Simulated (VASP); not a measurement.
# ScB2 (P6/mmm) in VASP: relaxation of the atoms with r2SCAN

Aim: the relaxation of the atoms of ScB2 with r2SCAN.

Everything below comes from runs of VASP 6.6.1. Logs are shortened: lines on timing, memory, paths and dates and some standing lists are left out, and cuts for length are marked.

## 1. The cell of the first run

Symmetry: P6/mmm, No. 191, hexagonal system. Conventional cell: a = 3.185 Å, b = 3.185 Å, c = 3.576 Å, α = 90.00°, β = 90.00°, γ = 120.00°. Within 3.4 Å of Sc (site symmetry 6/mmm) lie 12 B at 2.56 Å and 6 Sc at 3.18 Å. B (site symmetry -6m2) has 3 B at 1.84 Å within 2.4 Å.

## 2. Relaxation of the atoms, r2SCAN

File POSCAR:

```
ScB2
1.0
    3.1845089900      0.0000000000      0.0000000000
   -1.5922545000      2.7578656800      0.0000000000
    0.0000000000      0.0000000000      3.5758192800
Sc B
1 2
Direct
    0.0000000000      0.0000000000      0.0000000000
    0.3333333300      0.6666666700      0.5000000000
    0.6666666700      0.3333333300      0.5000000000
```

File INCAR.step1:

```
SYSTEM = ScB2
PREC = Accurate
ENCUT = 520
ISMEAR = -1
SIGMA = 0.1
LREAL = .False.
LASPH = .True.
NELM = 100
GGA = PE
ALGO = Normal
EDIFF = 1E-4
LWAVE = .True.
LCHARG = .False.
```

File INCAR.step2:

```
SYSTEM = ScB2
PREC = Accurate
ENCUT = 520
EDIFF = 1E-6
ISMEAR = -1
SIGMA = 0.1
LREAL = .False.
LASPH = .True.
NELM = 100
ALGO = Normal
ISIF = 2
LWAVE = .False.
LCHARG = .False.
METAGGA = R2SCAN
LMIXTAU = .True.
IBRION = 2
NSW = 50
EDIFFG = -0.01
ISTART = 1
```

File KPOINTS:

```
regular mesh
0
Gamma
  12 12 10
  0 0 0
```

Potentials or basis: VASP PAW PBE potentials, release 64 (Sc_sv, B).

Started as:

```bash
> cat potpaw_PBE.64/Sc_sv/POTCAR potpaw_PBE.64/B/POTCAR > POTCAR
> cp INCAR.step1 INCAR
> mpirun -np 1 vasp_std > vasp.out
> cp INCAR.step2 INCAR
> mpirun -np 1 vasp_std > vasp.out
```

OUTCAR:

```text
SYSTEM = ScB2
   PREC = Accurate
   ENCUT = 520
   EDIFF = 1E-6
   ISMEAR = -1
   LREAL = .False.
   LASPH = .True.
   NELM = 100
   ISIF = 2
   METAGGA = R2SCAN
   IBRION = 2
   NSW = 50
   EDIFFG = -0.01
   ISTART = 1

 ion  position               nearest neighbor table
   1  0.000  0.000  0.000-   2 2.56   3 2.56   2 2.56   3 2.56   2 2.56   2 2.56   3 2.56   3 2.56
                             3 2.56   3 2.56   2 2.56   2 2.56
   2  0.333  0.667  0.500-   3 1.84   3 1.84   3 1.84   1 2.56   1 2.56   1 2.56   1 2.56   1 2.56
                             1 2.56
   3  0.667  0.333  0.500-   2 1.84   2 1.84   2 1.84   1 2.56   1 2.56   1 2.56   1 2.56   1 2.56
                             1 2.56

  LATTYP: Found a hexagonal cell.
 ALAT       =     3.1845089900
 C/A-ratio  =     1.1228793171

  Lattice vectors:

 A1 = (   3.1845089900,   0.0000000000,   0.0000000000)
 A2 = (  -1.5922545000,   2.7578656800,   0.0000000000)
 A3 = (   0.0000000000,   0.0000000000,   3.5758192800)

Analysis of symmetry for initial positions (statically):
=====================================================================
 Subroutine PRICEL returns:
 Original cell was already a primitive cell.

 Routine SETGRP: Setting up the symmetry group for a
 hexagonal supercell.

 Subroutine GETGRP returns: Found 24 space group operations
 (whereof 24 operations were pure point group operations)
 out of a pool of 24 trial point group operations.

The static configuration has the point symmetry D_6h.

Analysis of symmetry for dynamics (positions and initial velocities):
=====================================================================
 Subroutine PRICEL returns:
 Original cell was already a primitive cell.

 Routine SETGRP: Setting up the symmetry group for a
 hexagonal supercell.

 Subroutine GETGRP returns: Found 24 space group operations
 (whereof 24 operations were pure point group operations)
 out of a pool of 24 trial point group operations.

The dynamic configuration has the point symmetry D_6h.

 Subroutine INISYM returns: Found 24 space group operations
 (whereof 24 operations are pure point group operations),
 and found     1 'primitive' translations

----------------------------------------------------------------------------------------

                                     Primitive cell

  volume of cell :      31.4044

  direct lattice vectors                    reciprocal lattice vectors
[... 100 lines left out ...]
   NELECT =      17.0000    total number of electrons
   NUPDOWN=      -1.0000    fix difference up-down
   EMIN   =  10.00;   EMAX   =-10.00  energy-range for DOS
   EFERMI =   0.00;   METHOD = LEGACY
   ISMEAR =    -1;   SIGMA  =   0.10  broadening in eV -4-tet -1-fermi 0-gaus
   EFERMI_NEDOS =   21; number of points for ismear=-14 and -15
   IALGO  =     38    algorithm
   IMIX   =      4    mixing-type and parameters
     AMIX     =   0.40;   BMIX     =  1.00
     AMIX_MAG =   1.60;   BMIX_MAG =  1.00
  volume/ion in A,a.u.               =      10.47        70.64
  Fermi-wavevector in a.u.,A,eV,Ry     =   1.334220  2.521310 24.220313  1.780143
  Thomas-Fermi vector in A             =   2.463018
   LORBIT       =      0    0 simple, 1 ext, 2 COOP (PROOUT), +10 PAW based schemes
   METAGGA = R2SCAN    functional components
   LHFCALC =     F    Hartree Fock is set to
   AEXX    =    0.0000 exact exchange contribution
   IVDW    =     0    specifies the selected vdW correction
   LEPSILON=     F    determine dielectric tensor
   LRPA    =     F    only Hartree local field effects (RPA)
 conjugate gradient relaxation of ions
 non-spin polarized calculation
  energy-cutoff  :      520.00
  volume of cell :       31.40
 maximum number of plane-waves:       862
 NGX is ok and might be reduce to    24
   NGX = 11   NGY = 11   NGZ = 13

 number of electron      16.9999998 magnetization

 Free energy of the ion-electron system (eV)
  ---------------------------------------------------
  ext. energy  EPLUGINS =         0.00000000
  ---------------------------------------------------
  free energy    TOTEN  =       -28.73785382 eV

  energy without entropy =      -28.71156191  energy(sigma->0) =      -28.72470786

 E-fermi :   5.8852     XC(G=0): -12.4899

 val. band max:        5.8569258156   @ k =   0.4167   0.0833   0.1000
 cond. band min:       5.9548642670   @ k =   0.1667   0.1667   0.4000
 fundamental gap:      0.0979384514
 Fermi energy:         5.8851686875

 k-point     1 :       0.0000    0.0000    0.0000
  band No.  band energies     occupation
      1     -44.7738      2.00000
      2     -22.5206      2.00000
      3     -22.2378      2.00000
      4     -22.2378      2.00000
      5      -6.4796      2.00000
      6       3.9518      2.00000
      7       4.9138      1.99988
      8       4.9138      1.99988
      9       5.5270      1.94586
     10       9.9377      0.00000
     11       9.9377      0.00000
     12      10.7141      0.00000
[... 331 lines left out ...]
 k-point    24 :       0.3333    0.0000    0.1000
  band No.  band energies     occupation
      1     -44.7282      2.00000
      2     -22.5782      2.00000
      3     -22.4700      2.00000
      4     -22.3125      2.00000
      5      -4.4643      2.00000
      6       0.4132      2.00000
      7       3.6179      2.00000
      8       3.9497      2.00000
      9       5.8268      1.28372
     10       9.3483      0.00000
     11       9.4781      0.00000
     12      10.5239      0.00000

 [... further k-points ...]

------------------------ aborting loop because EDIFF is reached ----------------------------------------

  FORCE on cell =-STRESS in cart. coord.  units (eV):
  Direction    XX          YY          ZZ          XY          YZ          ZX
  --------------------------------------------------------------------------------------
  -------------------------------------------------------------------------------------
  Total       -1.3822343     -1.3822343     -1.1071778      0.0000000     -0.0000000     -0.0000000
  in kB      -70.5181827    -70.5181825    -56.4854751      0.0000001     -0.0000000     -0.0000000
  external PRESSURE =     -65.8406134 kB  Pullay stress =       0.0000000 kB

 VOLUME and BASIS-vectors are now :
 -----------------------------------------------------------------------------
  energy-cutoff  :      520.00
  volume of cell :       31.40
      direct lattice vectors                 reciprocal lattice vectors
     3.184508990  0.000000000  0.000000000     0.314020153  0.181299621  0.000000000
    -1.592254500  2.757865680  0.000000000     0.000000000  0.362599240  0.000000000
     0.000000000  0.000000000  3.575819280     0.000000000  0.000000000  0.279656191

 POSITION                                       TOTAL-FORCE (eV/Angst)
 -----------------------------------------------------------------------------------
      0.00000      0.00000      0.00000        -0.000000      0.000000     -0.000000
     -0.00000      1.83858      1.78791        -0.000000      0.000000     -0.000000
      1.59225      0.91929      1.78791         0.000000     -0.000000      0.000000
 -----------------------------------------------------------------------------------
    total drift:                                0.000000     -0.000000     -0.000000

  FREE ENERGIE OF THE ION-ELECTRON SYSTEM (eV)
  ---------------------------------------------------
  free  energy   TOTEN  =       -28.7378538170 eV

  energy  without entropy=      -28.7115619107  energy(sigma->0) =      -28.72470786

 reached required accuracy - stopping structural energy minimisation
```

OUTCAR.step1:

```text
SYSTEM = ScB2
   PREC = Accurate
   ENCUT = 520
   ISMEAR = -1
   LREAL = .False.
   LASPH = .True.
   NELM = 100
[... 587 lines left out ...]
      0.00000      0.00000      0.00000         0.000000      0.000000      0.000000
     -0.00000      1.83858      1.78791        -0.000000      0.000000      0.000000
      1.59225      0.91929      1.78791         0.000000     -0.000000     -0.000000
 -----------------------------------------------------------------------------------
    total drift:                                0.000000     -0.000000     -0.000000

  FREE ENERGIE OF THE ION-ELECTRON SYSTEM (eV)
  ---------------------------------------------------
  free  energy   TOTEN  =       -22.1540567267 eV

  energy  without entropy=      -22.1245883188  energy(sigma->0) =      -22.13932252
```

It took 3.9 min on 1 thread of Intel Xeon 8259CL, shared host; peak memory 0.18 GiB.

Results:

- Free energy: -28.7379 eV
- Pressure after relaxing: -6.6 GPa
- Band gap on the k mesh: zero (an odd number of electrons rules out a gap without spin polarisation)

Final structure:
```
Sc B
1.0
     3.18451    0.00000    0.00000
    -1.59225    2.75787    0.00000
     0.00000    0.00000    3.57582
Sc B
1 2
Direct
  0.00000 0.00000 0.00000
  0.33333 0.66667 0.50000
  0.66667 0.33333 0.50000
```

Caveat: the PAW data sets were made with another functional, which shifts forces and pressure a little; an odd number of electrons without spin polarisation forces a metal; a magnetic or distorted state may lie lower.

The gap in the log of VASP goes by the Fermi energy; the results here count the filled bands.